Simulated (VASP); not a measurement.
# YPO4 (I4_1/amd) in VASP: notebook

Runs on YPO4. Level: r2SCAN. Tasks: single point.

Program: VASP 6.6.1. These are calculated values, not measurements. Logs are shortened: lines on timing, memory, paths and dates and some standing lists are left out, and cuts for length are marked.

### Step 1. The cell of the first run

The structure is tetragonal, space group I4_1/amd (No. 141). The conventional cell has a = 6.904 Å, b = 6.904 Å, c = 6.025 Å, α = 90.00°, β = 90.00°, γ = 90.00°. Y (site symmetry -4m2) has 8 O at 2.31 to 2.38 Å and 2 P at 3.01 Å within 3.1 Å. Within 2.1 Å of P (site symmetry -4m2) lie 4 O at 1.54 Å. O (site symmetry m) has 1 P at 1.54 Å within 2.1 Å.

### Step 2. Single point, r2SCAN

POSCAR

```
YPO4
1.0
   -3.4520182229      3.4520182229      3.0126160881
    3.4520182229     -3.4520182229      3.0126160881
    3.4520182229      3.4520182229     -3.0126160881
Y P O
2 2 8
Direct
    0.7500000000      0.2500000000      0.5000000000
    0.0000000000      0.0000000000      0.0000000000
    0.5000000000      0.5000000000      0.0000000000
    0.2500000000      0.7500000000      0.5000000000
    0.1660433826      0.3406703177      0.8253730649
    0.0906703177      0.7652972529      0.6746269351
    0.5152972529      0.3406703177      0.1746269351
    0.0906703177      0.4160433826      0.3253730649
    0.5839566174      0.9093296823      0.6746269351
    0.6593296823      0.8339566174      0.1746269351
    0.2347027471      0.9093296823      0.3253730649
    0.6593296823      0.4847027471      0.8253730649
```

INCAR.step1

```
ALGO     = Normal         # electronic algorithm
EDIFF    = 1E-4           # SCF threshold, eV
ENCUT    = 520            # plane-wave cutoff, eV
GGA      = PE             # functional
ISMEAR   = 0              # smearing method
LASPH    = T              # aspherical terms in the spheres
LCHARG   = F              # write CHGCAR
LREAL    = F              # projectors in reciprocal space
LWAVE    = T              # write WAVECAR
NBANDS   = 52             # bands
NELM     = 80             # most SCF steps
PREC     = Accurate       # precision mode
SIGMA    = 0.02           # smearing width, eV
```

INCAR.step2

```
ALGO     = Normal         # electronic algorithm
EDIFF    = 1E-6           # SCF threshold, eV
ENCUT    = 520            # plane-wave cutoff, eV
ISIF     = 2              # what is computed and relaxed
ISMEAR   = 0              # smearing method
ISTART   = 1            
LASPH    = T              # aspherical terms in the spheres
LCHARG   = T              # write CHGCAR
LELF     = T              # ELF
LMIXTAU  = T            
LREAL    = F              # projectors in reciprocal space
LVHAR    = T            
LWAVE    = F              # write WAVECAR
METAGGA  = R2SCAN         # meta-GGA
NBANDS   = 52             # bands
NELM     = 80             # most SCF steps
PREC     = Accurate       # precision mode
SIGMA    = 0.02           # smearing width, eV
```

KPOINTS

```
k-points
0
Gamma
  6 6 6
```

Potentials or basis: VASP PAW PBE potentials, release 64 (Y_sv, P, O).

On the command line:

```
> cat potpaw_PBE.64/Y_sv/POTCAR potpaw_PBE.64/P/POTCAR potpaw_PBE.64/O/POTCAR > POTCAR
> cp INCAR.step1 INCAR
> mpirun -np 1 vasp_std > vasp.out
> cp INCAR.step2 INCAR
> mpirun -np 1 vasp_std > vasp.out
```

OUTCAR:

```text
EDIFF = 1E-6
   ENCUT = 520
   ISIF = 2
   ISMEAR = 0
   ISTART = 1
   LASPH = T
   LREAL = F
   METAGGA = R2SCAN
   NELM = 80
   PREC = Accurate

 ion  position               nearest neighbor table
   1  0.750  0.250  0.500-   7 2.31  12 2.31  10 2.31   5 2.31   8 2.38   9 2.38   6 2.38  11 2.38
                             4 3.01   4 3.01   2 3.77   2 3.77   2 3.77   2 3.77
   2  0.000  0.000  0.000-   6 2.31  11 2.31   9 2.31   8 2.31  10 2.38   5 2.38   7 2.38  12 2.38
                             3 3.01   3 3.01   1 3.77   1 3.77   1 3.77   1 3.77
   3  0.500  0.500  0.000-   5 1.54  10 1.54   7 1.54  12 1.54   2 3.01   2 3.01
   4  0.250  0.750  0.500-   8 1.54   9 1.54   6 1.54  11 1.54   1 3.01   1 3.01
   5  0.166  0.341  0.825-   3 1.54   1 2.31   2 2.38
   6  0.091  0.765  0.675-   4 1.54   2 2.31   1 2.38
   7  0.515  0.341  0.175-   3 1.54   1 2.31   2 2.38
   8  0.091  0.416  0.325-   4 1.54   2 2.31   1 2.38
   9  0.584  0.909  0.675-   4 1.54   2 2.31   1 2.38
  10  0.659  0.834  0.175-   3 1.54   1 2.31   2 2.38
  11  0.235  0.909  0.325-   4 1.54   2 2.31   1 2.38
  12  0.659  0.485  0.825-   3 1.54   1 2.31   2 2.38

  LATTYP: Found a body centered tetragonal cell.
 ALAT       =     6.9040364458
 C/A-ratio  =     0.8727115251

  Lattice vectors:

 A1 = (  -3.4520182229,   3.4520182229,   3.0126160881)
 A2 = (   3.4520182229,  -3.4520182229,   3.0126160881)
 A3 = (   3.4520182229,   3.4520182229,  -3.0126160881)

Analysis of symmetry for initial positions (statically):
=====================================================================
 Subroutine PRICEL returns:
 Original cell was already a primitive cell.

 Routine SETGRP: Setting up the symmetry group for a
 body centered tetragonal supercell.

 Subroutine GETGRP returns: Found 16 space group operations
 (whereof  8 operations were pure point group operations)
 out of a pool of 16 trial point group operations.

The static configuration has the point symmetry D_2d.
 The point group associated with its full space group is D_4h.

Analysis of symmetry for dynamics (positions and initial velocities):
=====================================================================
 Subroutine PRICEL returns:
 Original cell was already a primitive cell.

 Routine SETGRP: Setting up the symmetry group for a
 body centered tetragonal supercell.

 Subroutine GETGRP returns: Found 16 space group operations
 (whereof  8 operations were pure point group operations)
 out of a pool of 16 trial point group operations.

The dynamic configuration has the point symmetry D_2d.
 The point group associated with its full space group is D_4h.

 Subroutine INISYM returns: Found 16 space group operations
 (whereof  8 operations are pure point group operations),
 and found     1 'primitive' translations

----------------------------------------------------------------------------------------

                                     Primitive cell

  volume of cell :     143.5985

  direct lattice vectors                    reciprocal lattice vectors
    -3.452018223  3.452018223  3.012616088     0.000000000  0.144842804  0.165968708
     3.452018223 -3.452018223  3.012616088     0.144842804  0.000000000  0.165968708
     3.452018223  3.452018223 -3.012616088     0.144842804  0.144842804  0.000000000

  length of vectors
     5.736611832  5.736611832  5.736611832     0.220284021  0.220284021  0.204838658

  position of ions in fractional coordinates (direct lattice)
     0.750000000  0.250000000  0.500000000
     0.000000000  0.000000000  0.000000000
     0.500000000  0.500000000  0.000000000
     0.250000000  0.750000000  0.500000000
     0.166043383  0.340670318  0.825373065
     0.090670318  0.765297253  0.674626935
     0.515297253  0.340670318  0.174626935
     0.090670318  0.416043383  0.325373065
     0.583956617  0.909329682  0.674626935
     0.659329682  0.833956617  0.174626935
     0.234702747  0.909329682  0.325373065
     0.659329682  0.484702747  0.825373065

  ion indices of the primitive-cell ions
   primitive index   ion index
                 1           1
                 2           2
                 3           3
                 4           4
                 5           5
                 6           6
                 7           7
                 8           8
                 9           9
                10          10
                11          11
                12          12

----------------------------------------------------------------------------------------

 KPOINTS: k-points

Automatic generation of k-mesh.
 Grid dimensions read from file:
 generate k-points for:    6    6    6

 Generating k-lattice:

  Cartesian coordinates                     Fractional coordinates (reciprocal lattice)
     0.000000000  0.024140467  0.027661451     0.166666667  0.000000000  0.000000000
     0.024140467  0.000000000  0.027661451     0.000000000  0.166666667  0.000000000
     0.024140467  0.024140467  0.000000000     0.000000000  0.000000000  0.166666667

  Length of vectors
     0.036714004  0.036714004  0.034139776

  Shift w.r.t. Gamma in fractional coordinates (k-lattice)
     0.000000000  0.000000000  0.000000000

 Subroutine IBZKPT returns following result:
 ===========================================

 Found     30 irreducible k-points:

 Following reciprocal coordinates:
            Coordinates               Weight
  0.000000  0.000000  0.000000      1.000000
  0.166667  0.000000  0.000000      8.000000
  0.333333  0.000000 -0.000000      8.000000
  0.500000  0.000000  0.000000      4.000000
  0.166667  0.166667 -0.000000      8.000000
  0.333333  0.166667 -0.000000     16.000000
[... 16 lines left out ...]
 -0.333333 -0.333333  0.166667      8.000000
 -0.166667 -0.333333  0.166667      8.000000
 [... further k-points ...]
   k-points           NKPTS =     30   k-points in BZ     NKDIM =     30   number of bands    NBANDS=     52
   number of dos      NEDOS =    301   number of ions     NIONS =     12
   total plane-waves  NPLWV = 110592
   dimension x,y,z NGX =    48 NGY =   48 NGZ =   48
   dimension x,y,z NGXF=    96 NGYF=   96 NGZF=   96
   ions per type =               2   2   8
   NGX,Y,Z   is equivalent  to a cutoff of  13.91, 13.91, 13.91 a.u.
   NGXF,Y,Z  is equivalent  to a cutoff of  27.82, 27.82, 27.82 a.u.
 SYSTEM =  unknown system
   PREC   = accura    normal or accurate (medium, high low for compatibility)
   ISTART =      1    job   : 0-new  1-cont  2-samecut
   ICHARG =      0    charge: 1-file 2-atom 10-const
   ISPIN  =      1    spin polarized calculation?
   LNONCOLLINEAR =      F non collinear calculations
   LSORBIT =      F    spin-orbit coupling
   LASPH  =      T    aspherical Exc in radial PAW
   ENCUT  =  520.0 eV  38.22 Ry    6.18 a.u.  10.67 10.67 10.67*2*pi/ulx,y,z
   NELM   =     80;   NELMIN=  2; NELMDL=  0     # of ELM steps
   EDIFF  = 0.1E-05   stopping-criterion for ELM
   LREAL  =      F    real-space projection
   EDIFFG = 0.1E-04   stopping-criterion for IOM
   NSW    =      0    number of steps for IOM
   IBRION =     -1    ionic relax: 0-MD 1-quasi-New 2-CG
   NFREE  =      0    steps in history (QN), initial steepest desc. (CG)
   ISIF   =      2    stress and relaxation
   ISYM   =      2    0-nonsym 1-usesym 2-fastsym
   POTIM  = 0.5000    time-step for ionic-motion
   TEBEG  =    0.0;   TEEND  =   0.0 temperature during run
   PSTRESS=    0.0 pullay stress
   NELECT =      80.0000    total number of electrons
   NUPDOWN=      -1.0000    fix difference up-down
   EMIN   =  10.00;   EMAX   =-10.00  energy-range for DOS
   EFERMI =   0.00;   METHOD = LEGACY
   ISMEAR =     0;   SIGMA  =   0.02  broadening in eV -4-tet -1-fermi 0-gaus
   EFERMI_NEDOS =   21; number of points for ismear=-14 and -15
   IALGO  =     38    algorithm
   IMIX   =      4    mixing-type and parameters
     AMIX     =   0.40;   BMIX     =  1.00
     AMIX_MAG =   1.60;   BMIX_MAG =  1.00
  volume/ion in A,a.u.               =      11.97        80.75
  Fermi-wavevector in a.u.,A,eV,Ry     =   1.347064  2.545582 24.688873  1.814581
  Thomas-Fermi vector in A             =   2.474845
   LORBIT       =      0    0 simple, 1 ext, 2 COOP (PROOUT), +10 PAW based schemes
   METAGGA = R2SCAN    functional components
   LHFCALC =     F    Hartree Fock is set to
   AEXX    =    0.0000 exact exchange contribution
   IVDW    =     0    specifies the selected vdW correction
   LEPSILON=     F    determine dielectric tensor
   LRPA    =     F    only Hartree local field effects (RPA)
 non-spin polarized calculation
 Gauss-broadening in eV      SIGMA  =   0.02
  energy-cutoff  :      520.00
  volume of cell :      143.60
 maximum number of plane-waves:      3882
 NGX is ok and might be reduce to    48
   NGX = 21   NGY = 21   NGZ = 21

 number of electron      79.9999997 magnetization

 Free energy of the ion-electron system (eV)
  ---------------------------------------------------
  ext. energy  EPLUGINS =         0.00000000
  ---------------------------------------------------
  free energy    TOTEN  =      -146.30965882 eV

  energy without entropy =     -146.30965882  energy(sigma->0) =     -146.30965882

 E-fermi :   2.0177     XC(G=0): -11.0520

 val. band max:        1.8815549657   @ k =   0.0000   0.0000   0.0000
 cond. band min:       8.4911593495   @ k =  -0.3333   0.3333   0.0000
 fundamental gap:      6.6096043838
 Fermi energy:         2.0177198851

 k-point     1 :       0.0000    0.0000    0.0000
  band No.  band energies     occupation
      1     -39.1904      2.00000
      2     -39.1542      2.00000
      3     -19.5799      2.00000
      4     -19.3691      2.00000
      5     -19.2015      2.00000
      6     -19.2015      2.00000
[... 44 lines left out ...]
     51      11.4132      0.00000
     52      12.6891      0.00000
[... 1263 lines left out ...]
     51      11.6288      0.00000
     52      12.3581      0.00000

 [... further k-points ...]

------------------------ aborting loop because EDIFF is reached ----------------------------------------

  FORCE on cell =-STRESS in cart. coord.  units (eV):
  Direction    XX          YY          ZZ          XY          YZ          ZX
  --------------------------------------------------------------------------------------
  -------------------------------------------------------------------------------------
  Total       -0.7068359     -0.7068359     -0.4471329      0.0000000      0.0000000      0.0000000
  in kB       -7.8864081     -7.8864081     -4.9888133      0.0000000      0.0000000      0.0000000
  external PRESSURE =      -6.9205431 kB  Pullay stress =       0.0000000 kB

 VOLUME and BASIS-vectors are now :
 -----------------------------------------------------------------------------
  energy-cutoff  :      520.00
  volume of cell :      143.60
      direct lattice vectors                 reciprocal lattice vectors
    -3.452018223  3.452018223  3.012616088     0.000000000  0.144842804  0.165968708
     3.452018223 -3.452018223  3.012616088     0.144842804  0.000000000  0.165968708
     3.452018223  3.452018223 -3.012616088     0.144842804  0.144842804  0.000000000

 POSITION                                       TOTAL-FORCE (eV/Angst)
 -----------------------------------------------------------------------------------
     -0.00000      3.45202      1.50631         0.000000     -0.000000      0.000000
      0.00000      0.00000      0.00000         0.000000     -0.000000      0.000000
      0.00000      0.00000      3.01262         0.000000     -0.000000      0.000000
      3.45202     -0.00000      1.50631         0.000000     -0.000000      0.000000
      3.45202      2.24639     -0.96000         0.000000      0.090716      0.082594
      4.65765     -0.00000      0.54631        -0.090716     -0.000000      0.082594
     -0.00000      1.20563      2.05262         0.000000     -0.090716      0.082594
      2.24639      0.00000      0.54631         0.090716     -0.000000      0.082594
      3.45202      1.20563      2.46631         0.000000     -0.090716     -0.082594
      1.20563      0.00000      3.97261        -0.090716     -0.000000     -0.082594
      3.45202     -1.20563      2.46631         0.000000      0.090716     -0.082594
      2.24639      3.45202      0.96000         0.090716     -0.000000     -0.082594
 -----------------------------------------------------------------------------------
    total drift:                                0.000000      0.000000     -0.000000

  FREE ENERGIE OF THE ION-ELECTRON SYSTEM (eV)
  ---------------------------------------------------
  free  energy   TOTEN  =      -146.3096588225 eV

  energy  without entropy=     -146.3096588225  energy(sigma->0) =     -146.30965882
```

Wall time 31 min (1 thread of Intel Xeon 8259CL, shared host); peak memory 0.49 GiB.

Results:

| Item | Value |
| --- | --- |
| Free energy | -146.3097 eV |
| Pressure | -0.7 GPa |
| Largest force | 0.123 eV/Å |
| Band gap on the k mesh | 6.61 eV (least direct gap 6.81 eV) |

Forces on the atoms (eV/Å):
```
Y    0.000  0.000  0.000
Y    0.000  0.000  0.000
P    0.000  0.000  0.000
P    0.000  0.000  0.000
O    0.000  0.091  0.083
O   -0.091  0.000  0.083
O    0.000 -0.091  0.083
O    0.091  0.000  0.083
O    0.000 -0.091 -0.083
O   -0.091  0.000 -0.083
O    0.000  0.091 -0.083
O    0.091  0.000 -0.083
```

Levels at points of the mesh, in eV from the valence-band top:
| k point | band 37 | band 38 | band 39 | band 40 | band 41 | band 42 | band 43 | band 44 |
| --- | --- | --- | --- | --- | --- | --- | --- | --- |
| (0.00, 0.00, 0.00) | -0.52 | -0.50 | -0.50 | 0.00 | 6.84 | 6.87 | 7.66 | 8.04 |
| (0.50, 0.00, 0.00) | -0.82 | -0.78 | -0.20 | -0.14 | 6.99 | 7.17 | 7.71 | 7.83 |
| (0.50, 0.50, 0.00) | -0.75 | -0.75 | -0.46 | -0.46 | 6.71 | 6.71 | 7.80 | 7.80 |
| (0.50, 0.50, 0.50) | -1.01 | -1.01 | -0.69 | -0.69 | 7.41 | 7.41 | 7.98 | 7.98 |

Caveat: the PAW data sets were made with another functional, which shifts forces and pressure a little.

(Part 1 of 2 ends here.)
